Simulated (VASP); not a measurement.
# SbAs (R-3m) in VASP: further runs, part 3 of 3

VASP 6.6.1. Earlier steps stand in the parts before.

### Step 5. Single point, PBEsol (strain -0.0050 x Voigt [1, 1, 0, 0, 0, 0])

INCAR reads:

```
SYSTEM = SbAs
PREC = Accurate
ENCUT = 520
EDIFF = 1E-6
ISMEAR = 0
SIGMA = 0.15
LREAL = .FALSE.
LASPH = .TRUE.
NELM = 60
ALGO = Normal
ISIF = 2
LWAVE = .FALSE.
LCHARG = .FALSE.
GGA = PS
NBANDS = 12
```

KPOINTS reads:

```
regular mesh
0
G
  12 12 12
  0 0 0
```

POSCAR reads:

```
SbAs
1.0
    2.0026851162      1.1562507909      3.6123300000
   -2.0026851162      1.1562507909      3.6123300000
    0.0000000000     -2.3125015819      3.6123300000
Sb As
1 1
Direct
    0.5000000000      0.5000000000      0.5000000000
    0.0000000000      0.0000000000      0.0000000000
```

Potentials or basis: VASP PAW PBE potentials, release 64 (Sb, As).

The run is started by

```sh
cat potpaw_PBE.64/Sb/POTCAR potpaw_PBE.64/As/POTCAR > POTCAR
mpirun -np 1 vasp_std > vasp.out
```

OUTCAR:

```text
SYSTEM = SbAs
   PREC = Accurate
   ENCUT = 520
   EDIFF = 1E-6
   ISMEAR = 0
   LREAL = .FALSE.
   LASPH = .TRUE.
   NELM = 60
   ISIF = 2
   GGA = PS

 ion  position               nearest neighbor table
   1  0.500  0.500  0.500-   2 2.93   2 2.93   2 2.93   2 2.93   2 2.93   2 2.93
   2  0.000  0.000  0.000-   1 2.93   1 2.93   1 2.93   1 2.93   1 2.93   1 2.93

  LATTYP: Found a trigonal (rhomboedric) cell.
 ALAT       =     4.2891248052
 COS(alpha) =     0.5639683956

  Lattice vectors:

 A1 = (   2.0026851162,   1.1562507909,   3.6123300000)
 A2 = (  -2.0026851162,   1.1562507909,   3.6123300000)
 A3 = (   0.0000000000,  -2.3125015819,   3.6123300000)

Analysis of symmetry for initial positions (statically):
=====================================================================
 Subroutine PRICEL returns:
 Original cell was already a primitive cell.

 Routine SETGRP: Setting up the symmetry group for a
 trigonal (rhombohedral) supercell.

 Subroutine GETGRP returns: Found 12 space group operations
 (whereof 12 operations were pure point group operations)
 out of a pool of 12 trial point group operations.

The static configuration has the point symmetry D_3d.

Analysis of symmetry for dynamics (positions and initial velocities):
=====================================================================
 Subroutine PRICEL returns:
 Original cell was already a primitive cell.

 Routine SETGRP: Setting up the symmetry group for a
 trigonal (rhombohedral) supercell.

 Subroutine GETGRP returns: Found 12 space group operations
 (whereof 12 operations were pure point group operations)
 out of a pool of 12 trial point group operations.

The dynamic configuration has the point symmetry D_3d.

 Subroutine INISYM returns: Found 12 space group operations
 (whereof 12 operations are pure point group operations),
 and found     1 'primitive' translations

----------------------------------------------------------------------------------------

                                     Primitive cell

  volume of cell :      50.1884

  direct lattice vectors                    reciprocal lattice vectors
     2.002685116  1.156250791  3.612330000     0.249664810  0.144144046  0.092276545
    -2.002685116  1.156250791  3.612330000    -0.249664810  0.144144046  0.092276545
     0.000000000 -2.312501582  3.612330000     0.000000000 -0.288288091  0.092276545

  length of vectors
     4.289124805  4.289124805  4.289124805     0.302696191  0.302696191  0.302696191

  position of ions in fractional coordinates (direct lattice)
     0.500000000  0.500000000  0.500000000
     0.000000000  0.000000000  0.000000000

  ion indices of the primitive-cell ions
   primitive index   ion index
                 1           1
                 2           2

----------------------------------------------------------------------------------------

 KPOINTS: regular mesh

Automatic generation of k-mesh.
 Grid dimensions read from file:
 generate k-points for:   12   12   12

 Generating k-lattice:

  Cartesian coordinates                     Fractional coordinates (reciprocal lattice)
[... 40 lines left out ...]
 -0.416667  0.166667 -0.000000     12.000000
 [... further k-points ...]
   k-points           NKPTS =    189   k-points in BZ     NKDIM =    189   number of bands    NBANDS=     12
   number of dos      NEDOS =    301   number of ions     NIONS =      2
   total plane-waves  NPLWV =  32768
   dimension x,y,z NGX =    32 NGY =   32 NGZ =   32
   dimension x,y,z NGXF=    64 NGYF=   64 NGZF=   64
   ions per type =               1   1
   NGX,Y,Z   is equivalent  to a cutoff of  12.40, 12.40, 12.40 a.u.
   NGXF,Y,Z  is equivalent  to a cutoff of  24.81, 24.81, 24.81 a.u.
 SYSTEM =  SbAs
   PREC   = accura    normal or accurate (medium, high low for compatibility)
   ISTART =      0    job   : 0-new  1-cont  2-samecut
   ICHARG =      2    charge: 1-file 2-atom 10-const
   ISPIN  =      1    spin polarized calculation?
   LNONCOLLINEAR =      F non collinear calculations
   LSORBIT =      F    spin-orbit coupling
   LASPH  =      T    aspherical Exc in radial PAW
   ENCUT  =  520.0 eV  38.22 Ry    6.18 a.u.   7.97  7.97  7.97*2*pi/ulx,y,z
   NELM   =     60;   NELMIN=  2; NELMDL= -5     # of ELM steps
   EDIFF  = 0.1E-05   stopping-criterion for ELM
   LREAL  =      F    real-space projection
   EDIFFG = 0.1E-04   stopping-criterion for IOM
   NSW    =      0    number of steps for IOM
   IBRION =     -1    ionic relax: 0-MD 1-quasi-New 2-CG
   NFREE  =      0    steps in history (QN), initial steepest desc. (CG)
   ISIF   =      2    stress and relaxation
   ISYM   =      2    0-nonsym 1-usesym 2-fastsym
   POTIM  = 0.5000    time-step for ionic-motion
   TEBEG  =    0.0;   TEEND  =   0.0 temperature during run
   PSTRESS=    0.0 pullay stress
   NELECT =      10.0000    total number of electrons
   NUPDOWN=      -1.0000    fix difference up-down
   EMIN   =  10.00;   EMAX   =-10.00  energy-range for DOS
   EFERMI =   0.00;   METHOD = LEGACY
   ISMEAR =     0;   SIGMA  =   0.15  broadening in eV -4-tet -1-fermi 0-gaus
   EFERMI_NEDOS =   21; number of points for ismear=-14 and -15
   IALGO  =     38    algorithm
   IMIX   =      4    mixing-type and parameters
     AMIX     =   0.40;   BMIX     =  1.00
     AMIX_MAG =   1.60;   BMIX_MAG =  1.00
  volume/ion in A,a.u.               =      25.09       169.34
  Fermi-wavevector in a.u.,A,eV,Ry     =   0.956182  1.806921 12.439578  0.914283
  Thomas-Fermi vector in A             =   2.085087
   LORBIT       =      0    0 simple, 1 ext, 2 COOP (PROOUT), +10 PAW based schemes
   GGA     = PS    functional components
   LHFCALC =     F    Hartree Fock is set to
   AEXX    =    0.0000 exact exchange contribution
   IVDW    =     0    specifies the selected vdW correction
   LEPSILON=     F    determine dielectric tensor
   LRPA    =     F    only Hartree local field effects (RPA)
 non-spin polarized calculation
 Gauss-broadening in eV      SIGMA  =   0.15
  energy-cutoff  :      520.00
  volume of cell :       50.19
 maximum number of plane-waves:      1385
   NGX = 15   NGY = 15   NGZ = 15

 number of electron      10.0000001 magnetization

 Free energy of the ion-electron system (eV)
  ---------------------------------------------------
  ext. energy  EPLUGINS =         0.00000000
  ---------------------------------------------------
  free energy    TOTEN  =        -9.56136995 eV

  energy without entropy =       -9.55180082  energy(sigma->0) =       -9.55658539

 E-fermi :   6.3559     XC(G=0): -10.0484

 val. band max:        6.3541432817   @ k =  -0.2500   0.5000   0.2500
 cond. band min:       6.3735733064   @ k =   0.1667   0.1667   0.0000
 fundamental gap:      0.0194300248
 Fermi energy:         6.3559010973

 k-point     1 :       0.0000    0.0000    0.0000
  band No.  band energies     occupation
      1      -7.0832      2.00000
      2       1.2351      2.00000
      3       3.8449      2.00000
      4       5.1094      2.00000
      5       5.1094      2.00000
      6       9.9441      0.00000
      7       9.9441      0.00000
      8      10.3982      0.00000
      9      11.0254      0.00000
     10      12.2160      0.00000
     11      12.2160      0.00000
     12      14.1169      0.00000
[... 331 lines left out ...]
 k-point    24 :      -0.4167    0.1667   -0.0000
  band No.  band energies     occupation
      1      -4.5149      2.00000
      2      -3.1987      2.00000
      3       2.8832      2.00000
      4       4.1033      2.00000
      5       4.7105      2.00000
      6       7.0050      0.00000
      7       7.8809      0.00000
      8      10.0149      0.00000
      9      13.6498      0.00000
     10      14.8248      0.00000
     11      15.7198      0.00000
     12      17.2485      0.00000

 [... further k-points ...]

------------------------ aborting loop because EDIFF is reached ----------------------------------------

  FORCE on cell =-STRESS in cart. coord.  units (eV):
  Direction    XX          YY          ZZ          XY          YZ          ZX
  --------------------------------------------------------------------------------------
  -------------------------------------------------------------------------------------
  Total       -0.6858219     -0.6858219     -1.8707674      0.0000000      0.0000000      0.0000000
  in kB      -21.8936692    -21.8936692    -59.7209883      0.0000000      0.0000000      0.0000000
  external PRESSURE =     -34.5027755 kB  Pullay stress =       0.0000000 kB

 VOLUME and BASIS-vectors are now :
 -----------------------------------------------------------------------------
  energy-cutoff  :      520.00
  volume of cell :       50.19
      direct lattice vectors                 reciprocal lattice vectors
     2.002685116  1.156250791  3.612330000     0.249664810  0.144144046  0.092276545
    -2.002685116  1.156250791  3.612330000    -0.249664810  0.144144046  0.092276545
     0.000000000 -2.312501582  3.612330000     0.000000000 -0.288288091  0.092276545

 POSITION                                       TOTAL-FORCE (eV/Angst)
 -----------------------------------------------------------------------------------
      0.00000     -0.00000      5.41850         0.000000     -0.000000      0.000000
      0.00000      0.00000      0.00000         0.000000      0.000000      0.000000
 -----------------------------------------------------------------------------------
    total drift:                               -0.000000     -0.000000     -0.000000

  FREE ENERGIE OF THE ION-ELECTRON SYSTEM (eV)
  ---------------------------------------------------
  free  energy   TOTEN  =        -9.5613699524 eV

  energy  without entropy=       -9.5518008245  energy(sigma->0) =       -9.55658539
```

OSZICAR:

```text
N       E                     dE             d eps       ncg     rms          rms(c)
DAV:   1     0.236561509256E+02    0.23656E+02   -0.39094E+03  4536   0.684E+02
DAV:   2    -0.817738911581E+01   -0.31834E+02   -0.30697E+02  6252   0.105E+02
DAV:   3    -0.962053727770E+01   -0.14431E+01   -0.14215E+01  5592   0.213E+01
DAV:   4    -0.963083434643E+01   -0.10297E-01   -0.10295E-01  5220   0.218E+00
DAV:   5    -0.963091642911E+01   -0.82083E-04   -0.82081E-04  5560   0.217E-01    0.276E+00
DAV:   6    -0.956243292559E+01    0.68484E-01   -0.30758E-01  4912   0.169E+00    0.163E+00
DAV:   7    -0.956205152983E+01    0.38140E-03   -0.18883E-02  5624   0.707E-01    0.685E-01
DAV:   8    -0.956139938520E+01    0.65214E-03   -0.17583E-03  4932   0.190E-01    0.905E-02
DAV:   9    -0.956136994149E+01    0.29444E-04   -0.41514E-04  5164   0.854E-02    0.456E-02
DAV:  10    -0.956136933878E+01    0.60271E-06   -0.37433E-05  5308   0.346E-02    0.592E-03
DAV:  11    -0.956136995237E+01   -0.61359E-06   -0.10947E-06  4452   0.702E-03
   1 F= -.95613700E+01 E0= -.95565854E+01  d E =-.956913E-02
```

stdout:

```text
POSCAR found type information on POSCAR SbAs
 POSCAR found :  2 types and       2 ions
 scaLAPACK will be used
 -----------------------------------------------------------------------------
|                                                                             |
|                                                                             |
|     You enforced a specific xc type in the INCAR file but a different       |
|     I HOPE YOU KNOW WHAT YOU ARE DOING!                                     |
|                                                                             |
 -----------------------------------------------------------------------------

 LDA part: xc-table for (Slater+PW92), standard interpolation
 POSCAR, INCAR and KPOINTS ok, starting setup
 FFT: planning ... GRIDC
 FFT: planning ... GRID_SOFT
 FFT: planning ... GRID
 WAVECAR not read
 entering main loop
```

It took 2 min on 1 thread of Intel Xeon 8259CL, shared host; peak memory 0.27 GiB.

What came out:

| Item | Value |
| --- | --- |
| Free energy | -9.5614 eV |
| Pressure | -3.5 GPa |
| Band gap on the k mesh | zero (bands 5 and 6 overlap by 1.21 eV) |

Levels at points of the mesh, in eV from the Fermi level:
```
           k point  band 3  band 4  band 5  band 6  band 7  band 8
(0.00, 0.00, 0.00)   -2.51   -1.25   -1.25    3.59    3.59    4.04
(0.50, 0.00, 0.00)   -1.31   -0.92   -0.78   -0.09   -0.05    0.46
(0.50, 0.50, 0.00)   -6.02   -4.13   -3.31    2.42    5.38    5.63
(0.50, 0.50, 0.50)   -0.46   -0.46    0.37    0.37    0.47    1.31
```

Caveat: the cell differs from its parent crystal (strain -0.0050 x Voigt [1, 1, 0, 0, 0, 0]); the cell stands under tension; the PAW data sets were made with another functional, which shifts forces and pressure a little; spin-orbit coupling is left out, which moves the levels of the heavy elements.

### Step 6. The runs side by side

| cell | gap on the mesh (eV) | pressure (GPa) |
| --- | --- | --- |
| a = 4.270 Å, angles 55.0°, 2 atoms | none | -1.6 |
| a = 4.277 Å, angles 55.2°, 2 atoms | none | -2.2 |
| a = 4.283 Å, angles 55.5°, 2 atoms | none | -2.9 |
| a = 4.289 Å, angles 55.7°, 2 atoms | none | -3.5 |

Alike in all rows: task single point; level PBEsol; potentials or basis VASP PAW PBE potentials, release 64 (Sb, As); no spin polarisation; k mesh 12 × 12 × 12; cutoff (eV) 520; smearing gaussian 0.15 eV.

Caveats: the PAW data sets were made with another functional, which shifts forces and pressure a little; spin-orbit coupling is left out, which moves the levels of the heavy elements; the cell stands under tension (at least some runs).

Absolute energies hang on the potentials; compare differences alone.
